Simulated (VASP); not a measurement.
Set up this calculation in VASP 6.6.1, as the native input.

```yaml
Task: relaxation of the atoms
Functional: PBEsol
Potentials_or_basis: VASP PAW PBE potentials, release 64 (Si)
Cutoff: 520 eV
k_mesh: 8 × 6 × 1
Occupations: gaussian, width 0.05 eV
Spin: no spin polarisation
Dipole_correction: yes
Atoms_held_fixed_from_0: "[0, 1, 2, 3]"
Further_INCAR_settings: ALGO = Fast; EDIFF = 1e-06; IBRION = 2; EDIFFG = -0.03; NSW = 90
```

The structure of Si lies in POSCAR:

```
Si
1.0
    3.8417168262      0.0000000000      0.0000000000
    0.0000000000      5.4330080385      0.0000000000
    0.0000000000      0.0000000000     22.7625752394
Si
8
Selective dynamics
Direct
    0.5000000000      0.0000000000      0.3734199628  F F F
    0.0000000000      0.2500000000      0.3734199628  F F F
    0.0000000000      0.5000000000      0.4578066543  F F F
    0.5000000000      0.7500000000      0.4578066543  F F F
    0.5000000000      0.0000000000      0.5421933457  T T T
    0.0000000000      0.2500000000      0.5421933457  T T T
    0.0000000000      0.5000000000      0.6265800372  T T T
    0.5000000000      0.7500000000      0.6265800372  T T T
```

One way to write it, as run:

INCAR

```
SYSTEM = Si
ALGO = Fast
DIPOL = 0.5 0.5 0.500
EDIFF = 1E-6
EDIFFG = -0.03
ENCUT = 520
GGA = PS
IBRION = 2
IDIPOL = 3
ISIF = 2
ISMEAR = 0
LASPH = .TRUE.
LCHARG = .FALSE.
LDIPOL = .TRUE.
LREAL = .FALSE.
LWAVE = .FALSE.
NELM = 100
NSW = 90
PREC = Accurate
SIGMA = 0.05
```

KPOINTS

```
k-points
0
G
  8 6 1
  0 0 0
```

Potentials or basis: VASP PAW PBE potentials, release 64 (Si).

Command:

```console
$ cat potpaw_PBE.64/Si/POTCAR > POTCAR
$ mpirun -np 1 vasp_std > vasp.out
```

Results of the run:

```yaml
Energy_gained_by_relaxing: 6.6 meV/atom
Ionic_steps: 13
Band_gap_on_the_k_mesh: zero (bands 16 and 17 overlap by 0.29 eV)
```

It took 26 min on 1 thread of Oxide Virtual Turin-like Processor, on a shared host, peak memory 0.56 GiB.
